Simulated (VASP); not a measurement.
# Gap, carriers and strain in TlCl (Pm-3m), part 5 of 7

Aim: the gap of TlCl, the masses at its band edges and their response to strain. The start is a cell from a database of measured crystal structures.

VASP 6.6.1, plane waves and PAW; the level of theory is named at each step.

So far, least gap on mesh and path (eV): step 3 (bands on a dense mesh, LDA) 1.84; step 5 (bands with spin-orbit coupling, LDA, spin-orbit coupling) 1.49; step 8 (bands on the mesh of the strain series, LDA) 1.84; step 10 (bands of the strained cell, strain hydrostatic -0.5 %, LDA) 1.80.

The database entry behind the starting cell differs from later determinations by our own check (0.1 to 0.3 % short, probably kX units), so it need not match the best structure at ambient conditions.

**11. Strained cell, atoms relaxed, strain hydrostatic 0.5 %**

Level of this step: LDA; plane waves and PAW (Tl_d, Cl) (VASP).

Contents of INCAR:

```
SYSTEM = TlCl
PREC = Accurate
ENCUT = 400
EDIFF = 1E-06
NELM = 100
ISMEAR = 0
SIGMA = 0.02
LREAL = .FALSE.
ALGO = Normal
GGA = CA
NBANDS = 16
LORBIT = 11
LWAVE = .FALSE.
LCHARG = .FALSE.
KPAR = 4
IBRION = 2
NSW = 30
ISIF = 2
EDIFFG = -0.003
```

Contents of POSCAR:

```
TlCl
1.0
    3.8531700000      0.0000000000      0.0000000000
    0.0000000000      3.8531700000      0.0000000000
    0.0000000000      0.0000000000      3.8531700000
Tl Cl
1 1
Direct
    0.0000000000      0.0000000000      0.0000000000
    0.5000000000      0.5000000000      0.5000000000
```

Contents of KPOINTS:

```
Automatic mesh
0
Gamma
8 8 8
0 0 0
```

The projector-augmented-wave data sets are Tl_d and Cl (LDA family, release 64).

Run with:

```console
> mpirun -np 4 vasp_std
```

Output:

```text
[... set-up lines as in an earlier step ...]
 entering main loop
       N       E                     dE             d eps       ncg     rms          rms(c)
DAV:   1     0.778737544511E+02    0.77874E+02   -0.87108E+03  1224   0.880E+02
DAV:   2    -0.453479155920E+01   -0.82409E+02   -0.79841E+02  1432   0.205E+02
DAV:   3    -0.728857754068E+01   -0.27538E+01   -0.27493E+01  1344   0.342E+01
DAV:   4    -0.730593725504E+01   -0.17360E-01   -0.17359E-01  1488   0.317E+00
[...]
DAV:  10    -0.692635654862E+01   -0.38115E-04   -0.15125E-04  1256   0.674E-02    0.399E-02
DAV:  11    -0.692635415553E+01    0.23931E-05   -0.19226E-05  1344   0.243E-02    0.132E-02
DAV:  12    -0.692635420937E+01   -0.53835E-07   -0.11424E-06  1104   0.669E-03
   1 F= -.69263542E+01 E0= -.69263542E+01  d E =-.692635E+01
[...]
reached required accuracy - stopping structural energy minimisation
```

The job ended after 3 s (4 MPI ranks of Intel Xeon 6975P-C (Granite Rapids), shared host; peak memory 0.55 GiB).

OUTCAR, selected parts (step 11):

```text
  Total       -1.2428932     -1.2428932     -1.2428932      0.0000000     -0.0000000     -0.0000000
  in kB      -34.8088667    -34.8088667    -34.8088667      0.0000000     -0.0000000     -0.0000000
  external PRESSURE =     -34.8088667 kB  Pullay stress =       0.0000000 kB

 POSITION                                       TOTAL-FORCE (eV/Angst)
 -----------------------------------------------------------------------------------
      0.00000      0.00000      0.00000         0.000000      0.000000      0.000000
      1.92658      1.92658      1.92658         0.000000      0.000000      0.000000
 -----------------------------------------------------------------------------------
    total drift:                               -0.000000      0.000000      0.000000

  FREE ENERGIE OF THE ION-ELECTRON SYSTEM (eV)
  ---------------------------------------------------
  free  energy   TOTEN  =        -6.9263542094 eV

  energy  without entropy=       -6.9263542094  energy(sigma->0) =       -6.92635421

[... 2 parts as in an earlier step ...]

[... 2 further parts left out ...]
[key lines of the parts left out:]
E-fermi :   2.4058
```

The forces vanish from the start, and no atom moves.

**12. Bands of the strained cell, strain hydrostatic 0.5 %**

Changes to INCAR since step 11:

```diff
@@ -10,3 +10,3 @@
 GGA = CA
-NBANDS = 16
+NBANDS = 22
 LORBIT = 11
@@ -15,5 +15,2 @@
 KPAR = 4
-IBRION = 2
-NSW = 30
 ISIF = 2
-EDIFFG = -0.003
```

POSCAR is that of step 11.

KPOINTS is that of step 11.

Contents of KPOINTS_OPT:

```
Line mode
16
Line-mode
Reciprocal
  0.00000000   0.00000000   0.00000000 GAMMA
  0.00000000   0.50000000   0.00000000 X

  0.00000000   0.50000000   0.00000000 X
  0.50000000   0.50000000   0.00000000 M

  0.50000000   0.50000000   0.00000000 M
  0.00000000   0.00000000   0.00000000 GAMMA

  0.00000000   0.00000000   0.00000000 GAMMA
  0.50000000   0.50000000   0.50000000 R

  0.50000000   0.50000000   0.50000000 R
  0.00000000   0.50000000   0.00000000 X

  0.50000000   0.50000000   0.00000000 M
  0.50000000   0.50000000   0.50000000 R
```

Run with:

```console
> mpirun -np 4 vasp_std
```

Output:

```text
[... set-up lines as in an earlier step ...]
 entering main loop
       N       E                     dE             d eps       ncg     rms          rms(c)
DAV:   1     0.882060344839E+02    0.88206E+02   -0.82093E+03  1588   0.642E+02
DAV:   2    -0.395215126822E+01   -0.92158E+02   -0.88772E+02  1888   0.182E+02
DAV:   3    -0.728149766314E+01   -0.33293E+01   -0.33157E+01  1896   0.296E+01
DAV:   4    -0.730584494004E+01   -0.24347E-01   -0.24345E-01  1712   0.302E+00
[...]
DAV:  10    -0.692635612650E+01    0.10460E-03   -0.48374E-04  1738   0.800E-02    0.194E-02
DAV:  11    -0.692635417222E+01    0.19543E-05   -0.23870E-05  1878   0.199E-02    0.237E-02
DAV:  12    -0.692635410189E+01    0.70336E-07   -0.16172E-06  1600   0.588E-03
   1 F= -.69263541E+01 E0= -.69263541E+01  d E =-.428517E-26
 Start KPOINTS_OPT (optional k-point list driver)
k-point batch [1-35\96]
       N       E                     dE             ncg
DAV:   1    -0.125382377541E+03   -0.13004E+05     1660
DAV:   2    -0.323836994718E+04   -0.31130E+04     1834
DAV:   3    -0.334921138049E+04   -0.11084E+03     1830
DAV:   4    -0.335000470664E+04   -0.79333E+00     1868
DAV:   5    -0.335001484096E+04   -0.10134E-01     1948
DAV:   6    -0.335001502120E+04   -0.18024E-03     1780
DAV:   7    -0.335001502520E+04   -0.40011E-05     1960
DAV:   8    -0.335001502532E+04   -0.12136E-06     1264
[...]
k-point batch [71-96\96]
       N       E                     dE             ncg
DAV:   1     0.638125978359E+04   -0.15533E+05     1232
DAV:   2     0.406896502571E+04   -0.23123E+04     1410
DAV:   3     0.399611436137E+04   -0.72851E+02     1426
DAV:   4     0.399559241397E+04   -0.52195E+00     1318
DAV:   5     0.399558521609E+04   -0.71979E-02     1382
DAV:   6     0.399558507486E+04   -0.14124E-03     1320
DAV:   7     0.399558507158E+04   -0.32822E-05     1340
DAV:   8     0.399558507147E+04   -0.10896E-06      956
```

Wall time 7.8 s (4 MPI ranks); peak memory 0.64 GiB.

Parts of OUTCAR (step 12):

```text
  Total       -1.2528954     -1.2528954     -1.2528954      0.0000000      0.0000000      0.0000000
  in kB      -35.0889910    -35.0889910    -35.0889910      0.0000000      0.0000000      0.0000000
  external PRESSURE =     -35.0889910 kB  Pullay stress =       0.0000000 kB

  FREE ENERGIE OF THE ION-ELECTRON SYSTEM (eV)
  ---------------------------------------------------
  free  energy   TOTEN  =        -6.9263541019 eV

  energy  without entropy=       -6.9263541019  energy(sigma->0) =       -6.92635410

[... 3 parts as in an earlier step ...]

[... 1 further part left out ...]
[key lines of the parts left out:]
E-fermi :   2.4495
```

The electronic bands at the labelled points (eV, zero at the valence-band top; v1 is the highest filled band, c1 the lowest empty one):

```tsv
point	v4	v3	v2	v1	c1	c2	c3	c4
Γ	-4.65	-1.47	-1.47	-1.47	7.58	7.58	7.58	7.64
0.53 of the way	-5.12	-1.23	-1.23	-0.94	4.01	6.92	6.92	8.06
X	-5.48	-1.03	-1.03	0.00	1.88	6.37	6.37	8.62
0.47 of the way	-4.98	-2.09	-1.01	-0.90	3.18	5.34	6.99	9.11
M	-3.46	-2.96	-2.96	-0.98	4.71	4.71	8.19	8.23
0.47 of the way	-4.91	-2.32	-1.11	-0.50	3.80	5.32	7.09	9.27
Γ	-4.65	-1.47	-1.47	-1.47	7.58	7.58	7.58	7.64
0.47 of the way	-4.74	-1.89	-1.89	-0.50	4.88	4.88	5.09	10.33
R	-2.26	-1.96	-1.96	-1.96	2.36	2.36	2.36	12.50
0.47 of the way	-4.19	-2.19	-1.59	-1.37	3.57	3.67	5.82	10.30
X	-5.48	-1.03	-1.03	0.00	1.88	6.37	6.37	8.62
jump to M	-3.46	-2.96	-2.96	-0.98	4.71	4.71	8.19	8.23
0.47 of the way	-3.04	-2.57	-2.57	-1.46	3.62	3.62	4.89	9.74
R	-2.26	-1.96	-1.96	-1.96	2.36	2.36	2.36	12.50
```

Of the projections kept (Tl, Cl), the largest for each band there; the rest of the weight can lie on other orbitals:

```tsv
point	v4	v3	v2	v1	c1	c2	c3	c4
Γ	Tl 0.87	Cl 0.97	Cl 0.97	Cl 0.97	Tl 0.80	Tl 0.80	Tl 0.80	Tl 1.00
X	Tl 0.76	Cl 0.98	Cl 0.98	Cl 0.65	Tl 0.80	Tl 1.00	Tl 1.00	-
M	Tl 1.00	Cl 0.89	Cl 0.89	Cl 1.00	Tl 0.54	Tl 0.54	Tl 0.59	Tl 1.00
Γ	Tl 0.87	Cl 0.97	Cl 0.97	Cl 0.97	Tl 0.80	Tl 0.80	Tl 0.80	Tl 1.00
R	Tl 1.00	Cl 0.95	Cl 0.95	Cl 0.95	Tl 1.00	Tl 1.00	Tl 1.00	Cl 0.69
X	Tl 0.76	Cl 0.98	Cl 0.98	Cl 0.65	Tl 0.80	Tl 1.00	Tl 1.00	-
```

The electronic bands as a text plot (rows in eV, shown from -5.5 to 7.6 only):

```
    7.4 |+++        ++    ++  ++++++
    6.8 |   +++   ++        ++                       +++   +
    6.3 | +    +++             ++   ++              +   ++
    5.7 |         ++         +++     ++                +
    5.2 |  +        ++    +++ +       ++++         +  +     +
    4.6 |   +         ++++              ++++      +  +    +  +
    4.1 |            +    +  +                      +      ++
    3.5 |    +      +      ++             + +    +++++       ++
    3.0 |     +    +                       +++  +++   +       ++
    2.4 |         +                          +++++     +       ++
    1.9 |      +++                                      ++
    1.4 |
    0.8 |
    0.3 |       *                                        *
   -0.3 |     ** **         **        ***             ***
   -0.8 |   ** *************  **    **   *           *  ***
   -1.4 |******  ** *     * *********     **       ******  ***
   -1.9 |          * *       ***     *****************        ***
   -2.5 |           *** *****                **** **        *****
   -3.0 |             ****                  *    *        ****
   -3.6 |              **                  *      *       **
   -4.1 |             *  *                *        *
   -4.7 |***        **    *** ************          **
   -5.2 |   ********         *                        ****
         Γ      X      M          Γ            R        X|M     R
```

The path shows a direct gap of 1.88 eV (valence top at X, conduction bottom at X).

**13. Strained cell, atoms relaxed, strain along x -0.5 %**

Changes to INCAR since step 12:

```diff
@@ -10,3 +10,3 @@
 GGA = CA
-NBANDS = 22
+NBANDS = 16
 LORBIT = 11
@@ -15,2 +15,5 @@
 KPAR = 4
+IBRION = 2
+NSW = 30
 ISIF = 2
+EDIFFG = -0.003
```

Contents of POSCAR:

```
TlCl
1.0
    3.8148300000      0.0000000000      0.0000000000
    0.0000000000      3.8340000000      0.0000000000
    0.0000000000      0.0000000000      3.8340000000
Tl Cl
1 1
Direct
    0.0000000000      0.0000000000      0.0000000000
    0.5000000000      0.5000000000      0.5000000000
```

KPOINTS is that of step 12.

Run with:

```console
> mpirun -np 4 vasp_std
```

Output:

```text
[... set-up lines as in an earlier step ...]
 entering main loop
       N       E                     dE             d eps       ncg     rms          rms(c)
DAV:   1     0.822254326985E+02    0.82225E+02   -0.88328E+03  2496   0.890E+02
DAV:   2    -0.459782674849E+01   -0.86823E+02   -0.83824E+02  3072   0.211E+02
DAV:   3    -0.729488129527E+01   -0.26971E+01   -0.26937E+01  2904   0.345E+01
DAV:   4    -0.731296217660E+01   -0.18081E-01   -0.18080E-01  3240   0.325E+00
[...]
DAV:  10    -0.694887196556E+01   -0.34064E-04   -0.15763E-04  2864   0.682E-02    0.404E-02
DAV:  11    -0.694886900467E+01    0.29609E-05   -0.21027E-05  2848   0.266E-02    0.136E-02
DAV:  12    -0.694886925158E+01   -0.24691E-06   -0.11505E-06  2560   0.720E-03
   1 F= -.69488693E+01 E0= -.69488693E+01  d E =-.694887E+01
[...]
reached required accuracy - stopping structural energy minimisation
```

It took 5 s on 4 MPI ranks; peak memory 0.64 GiB; 16 s of CPU time.

From OUTCAR (step 13):

```text
  Total       -1.0499784     -1.0947761     -1.0947761      0.0000000      0.0000000      0.0000000
  in kB      -29.9993282    -31.2792624    -31.2792624      0.0000000      0.0000000      0.0000000
  external PRESSURE =     -30.8526176 kB  Pullay stress =       0.0000000 kB

 POSITION                                       TOTAL-FORCE (eV/Angst)
 -----------------------------------------------------------------------------------
      0.00000      0.00000      0.00000         0.000000      0.000000      0.000000
      1.90742      1.91700      1.91700         0.000000      0.000000      0.000000
 -----------------------------------------------------------------------------------
    total drift:                               -0.000000      0.000000      0.000000

  FREE ENERGIE OF THE ION-ELECTRON SYSTEM (eV)
  ---------------------------------------------------
  free  energy   TOTEN  =        -6.9488692516 eV

  energy  without entropy=       -6.9488692516  energy(sigma->0) =       -6.94886925

[... 1 part as in an earlier step ...]

[... 3 further parts left out ...]
[key lines of the parts left out:]
E-fermi :   2.6498
```

The run keeps the 16 symmetry operations of its start, so it cannot find a distortion of lower symmetry.

The forces vanish from the start, and no atom moves.

**14. Bands of the strained cell, strain along x -0.5 %**

Changes to INCAR since step 13:

```diff
@@ -10,3 +10,3 @@
 GGA = CA
-NBANDS = 16
+NBANDS = 22
 LORBIT = 11
@@ -15,5 +15,2 @@
 KPAR = 4
-IBRION = 2
-NSW = 30
 ISIF = 2
-EDIFFG = -0.003
```

POSCAR is that of step 13.

KPOINTS is that of step 13.

Contents of KPOINTS_OPT:

```
Line mode
16
Line-mode
Reciprocal
  0.00000000   0.00000000   0.00000000 GAMMA
  0.00000000   0.00000000   0.50000000 X

  0.00000000   0.00000000   0.50000000 X
  0.00000000   0.50000000   0.50000000 M

  0.00000000   0.50000000   0.50000000 M
  0.00000000   0.00000000   0.00000000 GAMMA

  0.00000000   0.00000000   0.00000000 GAMMA
  0.50000000   0.00000000   0.00000000 Z

  0.50000000   0.00000000   0.00000000 Z
  0.50000000   0.00000000   0.50000000 R

  0.50000000   0.00000000   0.50000000 R
  0.50000000   0.50000000   0.50000000 A

  0.50000000   0.50000000   0.50000000 A
  0.50000000   0.00000000   0.00000000 Z

  0.00000000   0.00000000   0.50000000 X
  0.50000000   0.00000000   0.50000000 R

  0.00000000   0.50000000   0.50000000 M
  0.50000000   0.50000000   0.50000000 A
```

Run with:

```console
> mpirun -np 4 vasp_std
```

Output:

```text
[... set-up lines as in an earlier step ...]
 entering main loop
       N       E                     dE             d eps       ncg     rms          rms(c)
DAV:   1     0.865939628531E+02    0.86594E+02   -0.82840E+03  3476   0.645E+02
DAV:   2    -0.417708282371E+01   -0.90771E+02   -0.87333E+02  3940   0.180E+02
DAV:   3    -0.729061707651E+01   -0.31135E+01   -0.30992E+01  4076   0.289E+01
DAV:   4    -0.731292332520E+01   -0.22306E-01   -0.22304E-01  3652   0.289E+00
[...]
DAV:  10    -0.694887301154E+01    0.85212E-04   -0.36892E-04  3762   0.718E-02    0.233E-02
DAV:  11    -0.694886912769E+01    0.38838E-05   -0.33085E-05  3990   0.230E-02    0.246E-02
DAV:  12    -0.694886899154E+01    0.13615E-06   -0.26078E-06  3510   0.692E-03
   1 F= -.69488690E+01 E0= -.69488690E+01  d E =-.660620E-22
 Start KPOINTS_OPT (optional k-point list driver)
k-point batch [1-75\144]
       N       E                     dE             ncg
DAV:   1     0.289063085133E+03   -0.25612E+05     3452
DAV:   2    -0.667182294914E+04   -0.69609E+04     4010
DAV:   3    -0.691943556129E+04   -0.24761E+03     4012
DAV:   4    -0.692120796342E+04   -0.17724E+01     3822
DAV:   5    -0.692123117521E+04   -0.23212E-01     4184
DAV:   6    -0.692123160486E+04   -0.42965E-03     3898
DAV:   7    -0.692123161462E+04   -0.97600E-05     4228
DAV:   8    -0.692123161488E+04   -0.26469E-06     2690
k-point batch [76-144\144]
       N       E                     dE             ncg
DAV:   1     0.281107872107E+04   -0.42667E+05     3220
DAV:   2    -0.340560990420E+04   -0.62167E+04     3762
DAV:   3    -0.360881146130E+04   -0.20320E+03     3750
DAV:   4    -0.361024197534E+04   -0.14305E+01     3468
DAV:   5    -0.361026083039E+04   -0.18855E-01     3722
DAV:   6    -0.361026118751E+04   -0.35712E-03     3488
DAV:   7    -0.361026119545E+04   -0.79374E-05     3522
DAV:   8    -0.361026119575E+04   -0.30008E-06     2510
```

Wall time 13 s (4 MPI ranks); peak memory 0.83 GiB; 43 s of CPU time.

Parts of OUTCAR (step 14):

```text
  Total       -1.0572411     -1.1020195     -1.1020195      0.0000000      0.0000000      0.0000000
  in kB      -30.2068338    -31.4862150    -31.4862150      0.0000000      0.0000000      0.0000000
  external PRESSURE =     -31.0597546 kB  Pullay stress =       0.0000000 kB

  FREE ENERGIE OF THE ION-ELECTRON SYSTEM (eV)
  ---------------------------------------------------
  free  energy   TOTEN  =        -6.9488689915 eV

  energy  without entropy=       -6.9488689915  energy(sigma->0) =       -6.94886899

[... 2 parts as in an earlier step ...]

[... 2 further parts left out ...]
[key lines of the parts left out:]
E-fermi :   2.6633
```

Within 0.02 Å the cell has space group Pm-3m; at a tight tolerance a small distortion makes it P4/mmm.

Electronic bands along the path, in eV, zero at the valence-band top; v1 is the highest filled band, c1 the lowest empty one:

```tsv
point	v4	v3	v2	v1	c1	c2	c3	c4
Γ	-4.70	-1.58	-1.58	-1.54	7.57	7.62	7.64	7.64
0.47 of the way	-5.13	-1.38	-1.35	-1.13	4.48	7.05	7.12	7.92
X	-5.61	-1.11	-1.09	0.00	1.84	6.33	6.42	8.55
0.53 of the way	-4.95	-2.40	-1.20	-1.07	3.45	5.20	7.24	9.07
M	-3.51	-3.11	-3.11	-1.05	4.74	4.74	8.21	8.35
0.53 of the way	-5.05	-2.30	-1.23	-0.49	4.05	5.53	7.14	9.04
Γ	-4.70	-1.58	-1.58	-1.54	7.57	7.62	7.64	7.64
0.53 of the way	-5.21	-1.33	-1.33	-1.00	4.02	6.93	6.93	7.99
Z	-5.58	-1.11	-1.11	-0.01	1.81	6.36	6.36	8.54
0.53 of the way	-4.93	-2.39	-1.20	-1.09	3.40	5.21	7.17	9.06
R	-3.48	-3.10	-3.10	-1.07	4.69	4.74	8.18	8.29
0.47 of the way	-3.06	-2.70	-2.70	-1.56	3.56	3.60	4.89	9.75
A	-2.24	-2.07	-2.06	-2.06	2.26	2.30	2.30	12.58
0.53 of the way	-4.58	-2.23	-1.59	-1.22	3.49	4.00	6.39	10.13
Z	-5.58	-1.11	-1.11	-0.01	1.81	6.36	6.36	8.54
jump to X	-5.61	-1.11	-1.09	0.00	1.84	6.33	6.42	8.55
0.47 of the way	-5.10	-2.19	-1.09	-0.92	3.17	5.35	6.97	9.09
R	-3.48	-3.10	-3.10	-1.07	4.69	4.74	8.18	8.29
jump to M	-3.51	-3.11	-3.11	-1.05	4.74	4.74	8.21	8.35
0.47 of the way	-3.08	-2.70	-2.70	-1.55	3.61	3.61	4.90	9.80
A	-2.24	-2.07	-2.06	-2.06	2.26	2.30	2.30	12.58
```

Of the projections kept (Tl, Cl), the largest for each band there; the rest of the weight can lie on other orbitals:

```tsv
point	v4	v3	v2	v1	c1	c2	c3	c4
Γ	Tl 0.86	Cl 0.96	Cl 0.96	Cl 0.97	Tl 1.00	Tl 1.00	Tl 0.79	Tl 0.79
X	Tl 0.75	Cl 0.98	Cl 0.98	Cl 0.65	Tl 0.79	Tl 1.00	Tl 1.00	-
M	Tl 1.00	Cl 0.89	Cl 0.89	Cl 1.00	Tl 0.54	Tl 0.54	Tl 0.58	Tl 1.00
Γ	Tl 0.86	Cl 0.96	Cl 0.96	Cl 0.97	Tl 1.00	Tl 1.00	Tl 0.79	Tl 0.79
Z	Tl 0.75	Cl 0.98	Cl 0.98	Cl 0.64	Tl 0.79	Tl 1.00	Tl 1.00	-
R	Tl 1.00	Cl 0.89	Cl 0.89	Cl 1.00	Tl 0.54	Tl 0.55	Tl 0.59	Tl 1.00
```

The electronic bands as a text plot (rows in eV, shown from -5.6 to 7.7 only):

```
    7.4 |++       +   +++++++++      +                  ++  +
    6.9 |  ++   ++         +   +    +    +        ++   +
    6.3 |    +++          +  +  ++++                +++
    5.8 | +     +       +++        ++            +  +  +
    5.2 |        ++   ++ +    +      +          +  +    ++   +
    4.6 |  +       +++                +++ +       +       +++
    4.1 |         +   + +      +      +  +     +         +   ++
    3.5 |   +          +             +    ++    +++     +     +
    3.0 |        +              +   +      ++ ++   +           +
    2.4 |    +  +                  +        +++        +       ++
    1.9 |     ++                 ++                 +++
    1.3 |
    0.8 |
    0.2 |     *                   *                  *
   -0.3 |    * **       *       ** *               ** **
   -0.9 |  ************* **    * ********         * *********
   -1.5 |****  *      * *********  * *   **     ***** * *    **
   -2.0 |       ***      **         * *    ****** **   * *     **
   -2.6 |         ** * **            *    *** * **      ***  ***
   -3.1 |          ****               *****    *          *****
   -3.7 |          **                  **       *         ***
   -4.2 |            *                *          *
   -4.8 |**       *   *********      *            *     **
   -5.3 |  *******             ******              *****
         Γ    X     M       Γ     Z    R     A      Z|X   R|M   A
```

[end of part 5 of 7]

[Lines on the potential files, build, host, timing and source positions are cut from VASP's logs without a mark.]

[Logs are printed without paths, hosts, clocks, repeated set-up lines and the standing remarks that a program may print on its own settings, such as how far it seeks lower states.]

[Hosts, paths, dates, database ids (printed as entryN), source tags and the programs' standing remarks are cut or masked in the printed files.]

[In band tables of VASP the shares of atoms and orbitals are scaled to a sum of 1 inside the atoms' spheres.]

[Gaps and slopes under strain along one axis are those of the sampled path and mesh points; where strain splits equal valleys, another of them can be the edge.]
